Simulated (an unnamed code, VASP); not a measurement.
**Cross-check of Al2O3 (Corundum) between VASP and the unnamed code**

Wanted: the spread between two codes on one cell, functional and k mesh. The cell is taken from a series of runs on this material, whose earlier steps may have relaxed, scaled, displaced or heated it; both programs get it as it stands.

Main program and level: unnamed code; plane waves, with VASP 6.6.1 beside it; HSE06.

**1. Set-up**

It takes space group R-3c (No. 167, trigonal). The conventional cell has a = 4.951 Å, b = 4.951 Å, c = 12.996 Å, α = 90.00°, β = 90.00°, γ = 120.00°. Al has 6 O at 1.91 to 2.02 Å nearest. Nearest to O lie 4 Al at 1.91 to 2.02 Å. Farther neighbours and most contacts between anions are not listed.

**2. The unnamed code: single point, HSE06**

The unnamed code runs on its PAW soft_1 files.

A single point takes one fixed geometry, so differences don't come from the geometry; what else differs is listed under the comparison.

The input, input.yaml:

```yaml
crystal:
  lattice:
    - [2.47546, 1.4292074973, 4.3318666667]
    - [-2.47546, 1.4292074973, 4.3318666667]
    - [0.0, -2.8584149947, 4.3318666667]
  atoms:
    - { symbol: Al, position: [0.3534084817, 0.3534084817, 0.3534084817] }
    - { symbol: Al, position: [0.1465915183, 0.1465915183, 0.1465915183] }
    - { symbol: Al, position: [0.6465915183, 0.6465915183, 0.6465915183] }
    - { symbol: Al, position: [0.8534084817, 0.8534084817, 0.8534084817] }
    - { symbol: O, position: [0.5546107065, 0.9453892935, 0.25] }
    - { symbol: O, position: [0.25, 0.5546107065, 0.9453892935] }
    - { symbol: O, position: [0.9453892935, 0.25, 0.5546107065] }
    - { symbol: O, position: [0.4453892935, 0.0546107065, 0.75] }
    - { symbol: O, position: [0.75, 0.4453892935, 0.0546107065] }
    - { symbol: O, position: [0.0546107065, 0.75, 0.4453892935] }
kpoints:
  mp_grid: { grid: [4, 4, 4] }
  band_path:
    path:
      - [0.0, 0.0, 0.0]
      - [0.5, 0.5, 0.5]
      - [0.76623952, 0.23376048, 0.5]
      - [0.5, -0.23376048, 0.23376048]
      - [0.5, 0.0, 0.0]
      - [0.36688024, -0.36688024, 0.0]
      - [0.63311976, 0.0, 0.36688024]
      - [0.5, 0.0, 0.5]
    npoints: 1
hamiltonian:
  xc: hse06
  pseudopotentials: { kind: paw, paw: { folder: soft_1 } }
scf:
  occupations: { method: fixed }
  n_extra_bands: 7
output:
  eigenvalues: true
```

The run is started by

```console
$ dft run input.yaml --threads 3 --pin off --max-ram 92160MiB --backend cuda --events-out ev --progress --plain --runs-dir out --devices 1 --max-vram 13GiB
```

Numbers of over 12 decimals in the logs are rounded to 6 here.

Output:

```text
scf.n_extra_bands = 7 over 24 filled bands (N_el = 48.0): the run solves 31 bands
GPUs: using 1 of 1 available (devices: 1).
Engine: dft, x86_64-unknown-linux-gnu
Pseudopotentials: kind: paw
Pseudopotential: Al, paw, valence charge 3, recommended cutoff 420 eV (normal), soft_1/Al.paw
Pseudopotential: O, paw, valence charge 6, recommended cutoff 420 eV (normal), soft_1/O.paw
Functional definition: HSE06
  parameter a = 0.25
  parameter omega = 0.11/bohr
  exchange = pbe_x - a*pbe_x_sr(omega) + a*exact_x_sr(omega)
  correlation = pbe_c
davidson cushion auto → on  (no smearing: the cushion is to keep the highest requested band from converging to the state above it; pin scf.eigensolver.cushion to override)
device memory: the entry about to start is reckoned to put 1.0 GiB on a device that reports 43.7 GiB free (of which the cap on the GPU budget leaves the run 13.0 GiB)
GPU FFT provider: cuFFT
GPU libraries: cuBLAS 13.8.2, cuFFT 12.4.0, cuSOLVER 12.3.4
Crystal: 10 atoms, lattice volume = 91.955 Å³
Basis set: ecut = 420 eV, 1797 PW (Γ)
Bands: 31, of which v1, the nominal top of the filled ones, is band 24 counted from 1 (23 counted from 0)
Symmetry: 12 space group operations
Space group: R-3c (ITA 167), of the structure as read, at distance tolerance 4.5e-5 Å
k-points: 13 of 64
Non-local potential: Al, projectors of the file, l = 0: 2, l = 1: 2, l = 2: 1
Non-local potential: O, projectors of the file, l = 0: 2, l = 1: 2, l = 2: 1
PAW form: soft (Blöchl's): semilocal exchange-correlation on the pseudo side does not see the compensation charge
PAW frozen core: Al, regenerated for the run's functional, and the local potential with it (the file was generated under x = pbe(κ = 0.804, μ = 0.219515), c = pbe(β = 0.066725))
PAW frozen core: O, regenerated for the run's functional, and the local potential with it (the file was generated under x = pbe(κ = 0.804, μ = 0.219515), c = pbe(β = 0.066725))
PAW one-centre angular grid: Al, 110 points (default); XC on 64 Gauss nodes
PAW one-centre angular grid: O, 110 points (default); XC on 96 Gauss nodes
Initial density: superposition of atomic densities (chi_scale 0.1, normalization cell, long waves kept (reshape's long-wave potential 0.00 eV rms))
Initial wavefunctions: pseudopotential atomic-orbital guess
GPU buffer pool allocated for 46656 grid points (all kernels)
GPU transforms: local potential and band sums: pruned to the plane-wave sphere, on 36×36×36
Functional: x = pbe(κ = 0.804, μ = 0.219515), c = pbe(β = 0.066725), warm-up for x = pbe(κ = 0.804, μ = 0.219515) + 0.25 (exact − pbe) at short range (hse, ω = 0.207870 Å⁻¹), c = pbe(β = 0.066725); HSE06 as pw.x's `hse` composes it (authors' and Libxc's form: `xc: wpbeh`)
SCF iter   1: F=—  HF=-5572.751681 eV  |F-HF|=—  |Δ(HF+E_count)|=         —  Δρ=1.21e-1  dr2=1.31e1  ethr=1.00e-1  ⟨swp⟩=4.5  Hψ=1400  notcnv=0
preconditioner: auto → none  [insulator: Δε(μ)=6.049 eV  Ē_g=16.688 eV  n_scr=20 (ndim 8)  ℏωp=26.8 eV  f_vac=0.000]
SCF iter   2: F=—  HF=-5569.908865 eV  |F-HF|=—  |Δ(HF+E_count)|=    2.84e0  Δρ=7.03e-2  dr2=2.01e0  ethr=2.74e-2  ⟨swp⟩=3.8  Hψ=1193  notcnv=0  defer=1
iter 3 solved again at ethr=3.81e-4 eV; its pass at ethr=4.19e-3 eV (dr2=1.83e-1 eV) is discarded
SCF iter   3: F=—  HF=-5569.404294 eV  |F-HF|=—  |Δ(HF+E_count)|=   5.05e-1  Δρ=2.06e-2  dr2=1.86e-1  ethr=3.81e-4  ⟨swp⟩=4.1  Hψ=2040  notcnv=0  defer=4
SCF iter   4: F=-5569.421979 eV  HF=-5569.423110 eV  |F-HF|=1.13e-3  |Δ(HF+E_count)|=   1.88e-2  Δρ=1.87e-3  dr2=1.93e-3  ethr=3.81e-4  ⟨swp⟩=2.5  Hψ=906  notcnv=0
SCF 1 stopped early in 4 iterations: F = -5569.421979 eV  dr2 = 1.93e-3
  greatest PAW one-centre occupation: 0.856 electrons in one spin orbital (limit 2), on the O atom at site 9 (counted from 0), in its partial waves of l = 0
device memory: the entry about to start is reckoned to put 1.6 GiB (of the 1.7 GiB reckoned in all, the device holds 0.1 GiB already) on a device that reports 41.4 GiB free (of which the cap on the GPU budget leaves the run 12.9 GiB)
GPU FFT provider: cuFFT
GPU libraries: cuBLAS 13.8.2, cuFFT 12.4.0, cuSOLVER 12.3.4
Initial density: handed on by an earlier stage of this run
Initial wavefunctions: those handed on with the density
GPU buffer pool allocated for 46656 grid points (all kernels)
GPU transforms: local potential and band sums: pruned to the plane-wave sphere, on 36×36×36
Functional: x = pbe(κ = 0.804, μ = 0.219515) + 0.25 (exact − pbe) at short range (hse, ω = 0.207870 Å⁻¹), c = pbe(β = 0.066725); HSE06 as pw.x's `hse` composes it (authors' and Libxc's form: `xc: wpbeh`)
Exchange kernel: α = 0.2500, screened, ω = 0.2079 Å⁻¹, Wigner–Seitz truncation, v(0) = 1044.3550 eV·Å³, q-mesh 4×4×4, nearest image of the exchange supercell L = 19.80 Å, pair-density grid 24×24×24, without the augmentation charges, whose exchange is taken in its separable form by FFT convolution over the k-point mesh (sized by the pseudopotential files, 30×30×30 at the most), smooth part of the exact exchange by density-matrix convolution in up to 1.75 GiB of GPU memory as planned if the GPU has room (build and FFT work areas not counted)
Frozen-core exchange: fock
SCF iter   1: F=—  HF=-5570.469890 eV  |F-HF|=—  |Δ(HF+E_count)|=         —  Δρ=7.74e-3  dr2=4.28e-2  ethr=4.02e-5  ⟨swp⟩=6.2  Hψ=1749  notcnv=0
preconditioner: auto → none  [insulator: Δε(μ)=6.740 eV  Ē_g=18.278 eV  n_scr=20 (ndim 8)  ℏωp=26.8 eV  f_vac=0.000]
SCF iter   2: F=—  HF=-5570.455057 eV  |F-HF|=—  |Δ(HF+E_count)|=   1.48e-2  Δρ=1.71e-3  dr2=2.83e-3  ethr=4.02e-5  ⟨swp⟩=3.1  Hψ=1003  notcnv=0
SCF iter   3: F=—  HF=-5570.471373 eV  |F-HF|=—  |Δ(HF+E_count)|=   1.63e-2  Δρ=1.26e-3  dr2=5.09e-4  ethr=2.71e-6  ⟨swp⟩=4.4  Hψ=1529  notcnv=0
SCF iter   4: F=-5570.471223 eV  HF=-5570.471228 eV  |F-HF|=4.98e-6  |Δ(HF+E_count)|=   1.45e-4  Δρ=1.22e-4  dr2=1.65e-5  ethr=9.84e-7  ⟨swp⟩=2.8  Hψ=912  notcnv=0
SCF 2 stopped early in 4 iterations: F = -5570.471223 eV  dr2 = 1.65e-5
  greatest PAW one-centre occupation: 0.859 electrons in one spin orbital (limit 2), on the O atom at site 9 (counted from 0), in its partial waves of l = 0
hybrid outer 1: dexx = +1.865e-2 eV, tail = 6.22e-5 eV
GPU FFT provider: cuFFT
GPU libraries: cuBLAS 13.8.2, cuFFT 12.4.0, cuSOLVER 12.3.4
GPU buffer pool allocated for 46656 grid points (all kernels)
GPU transforms: local potential and band sums: pruned to the plane-wave sphere, on 36×36×36
Exchange kernel: α = 0.2500, screened, ω = 0.2079 Å⁻¹, Wigner–Seitz truncation, v(0) = 1044.3550 eV·Å³, q-mesh 4×4×4, nearest image of the exchange supercell L = 19.80 Å, pair-density grid 24×24×24, without the augmentation charges, whose exchange is taken in its separable form by FFT convolution over the k-point mesh (sized by the pseudopotential files, 30×30×30 at the most), smooth part of the exact exchange by density-matrix convolution in up to 1.75 GiB of GPU memory as planned if the GPU has room (build and FFT work areas not counted)
Frozen-core exchange: fock
SCF iter   1: F=—  HF=-5570.471455 eV  |F-HF|=—  |Δ(HF+E_count)|=         —  Δρ=1.18e-4  dr2=4.25e-6  ethr=6.48e-7  ⟨swp⟩=4.0  Hψ=966  notcnv=0
preconditioner: auto → none  [insulator: Δε(μ)=6.751 eV  Ē_g=18.256 eV  n_scr=20 (ndim 8)  ℏωp=26.8 eV  f_vac=0.000]
iter 2 solved again at ethr=3.31e-10 eV; its pass at ethr=8.54e-9 eV (dr2=1.59e-7 eV) is discarded
SCF iter   2: F=—  HF=-5570.471455 eV  |F-HF|=—  |Δ(HF+E_count)|=   5.60e-7  Δρ=1.68e-5  dr2=2.99e-7  ethr=3.31e-10  ⟨swp⟩=2.5  Hψ=2394  notcnv=0
SCF iter   3: F=—  HF=-5570.471457 eV  |F-HF|=—  |Δ(HF+E_count)|=   1.56e-6  Δρ=1.61e-5  dr2=2.34e-7  ethr=3.31e-10  ⟨swp⟩=5.8  Hψ=1425  notcnv=0
SCF iter   4: F=-5570.471457 eV  HF=-5570.471457 eV  |F-HF|=3.18e-9  |Δ(HF+E_count)|=   8.96e-8  Δρ=2.67e-6  dr2=5.97e-9  ethr=3.31e-10  ⟨swp⟩=3.7  Hψ=1236  notcnv=0
SCF 3 converged in 4 iterations: F = -5570.471457 eV  dr2 = 5.97e-9
hybrid outer 2: dexx = +1.798e-6 eV, tail = 2.20e-8 eV, Δε = 1.53e-3 eV (about 3.51e-5 eV left of the loop's levels)
the search or the solves at the SCF's close seem to have found levels that the self-consistency loop had missed (the run counts 1). By its estimate they hold under 1e-12 electrons; where the run keeps them, the occupations were computed again with them
device memory: the entry about to start is reckoned to put 0.6 GiB on a device that reports 45.4 GiB free (of which the cap on the GPU budget leaves the run 13.0 GiB)
NSCF: frozen V_eff on 8 k-points
hybrid SCF converged: 2 outer / 8 inner (+4 warm-up), last move |dexx| = 1.80e-6 eV, tail = 2.20e-8 eV
Stability not checked: this state was not tested for a lower state beside it, because the functional holds exact exchange (a hybrid, or Hartree-Fock), whose exchange loop this test does not read (fock_operator; see scf.lower_state_search)
Free energy (F): -5570.471457 eV
Frozen-core exchange: fock
Harris-Foulkes:  -5570.471457 eV  (|F-HF|=3.18e-9)
Internal energy: -5570.471457 eV  (E = F + TS)
E sigma→0 (E₀):  -5570.471457 eV
Fermi energy:    5.699587 eV
--- Per-component energies (eV) ---
  E_band       = -53.416811
  E_kinetic    = 1132.915787
  E_local      = -2038.257159  (includes V_loc(G=0)·N_el)
  E_nonlocal   = 338.650387
  E_hartree    = 776.499260
  E_xc         = -474.617649
  E_vxc        = -540.766973  (∫ρ·V_xc dr)
  E_exx        = -134.639607  (= α·E_x^exact, valence–valence)
  E_paw        = -2834.828483  (= ΣΔE_a)
  E_vpaw       = -229.683285  (= ΣTr[D̂ρ^β])
  E_aug_tail   = 0.004652  (compensation charges beyond the density's cutoff)
  E_ewald      = -2335.859292
  E_core_change = -0.339351  (= ΣΔE_core)
  E_smearing   = -0.000000  (= −TS)
  E_closure    = -0.000000  (closes the sum)
  Σ components = -5570.471457   (vs F -5570.471457, Δ=9.09e-13)
--- Band table (eV; the first three rows and the last of 13) ---
  k-point 0: bands = [... 20 lower, 4.9709, 5.3625, 5.3625, 5.6996, 12.4511, 15.6172, 17.3856, 17.9868, ... 3 higher]
  k-point 1: bands = [... 20 lower, 4.7786, 5.1159, 5.3067, 5.5288, 13.7755, 16.6060, 16.8179, 17.1901, ... 3 higher]
  k-point 2: bands = [... 20 lower, 4.6251, 4.6251, 5.2922, 5.2922, 15.9102, 15.9102, 16.3632, 16.3632, ... 3 higher]
  k-point 12: bands = [... 20 lower, 5.0130, 5.0130, 5.0130, 5.0130, 15.0516, 15.0516, 17.8814, 17.8814, ... 3 higher]
```

Run time: 28 s. Hardware: 1 × NVIDIA H100 80GB HBM3 (shared by up to 6 runs) with 3 threads of AMD EPYC 7R13 (Zen 3), shared host; peak memory 1.3 GiB.

(Continued in part 2 of 2.)

[Lines on the potential files, build, host, timing and source positions are cut from VASP's logs without a mark.]

[Logs are printed without paths, hosts, clocks, repeated set-up lines and the standing remarks that a program may print on its own settings, such as how far it seeks lower states.]

[Hosts, paths, dates, database ids (printed as entryN), source tags and the programs' standing remarks are cut or masked in the printed files.]

[VASP runs that did not converge can be left out without a line of their own.]
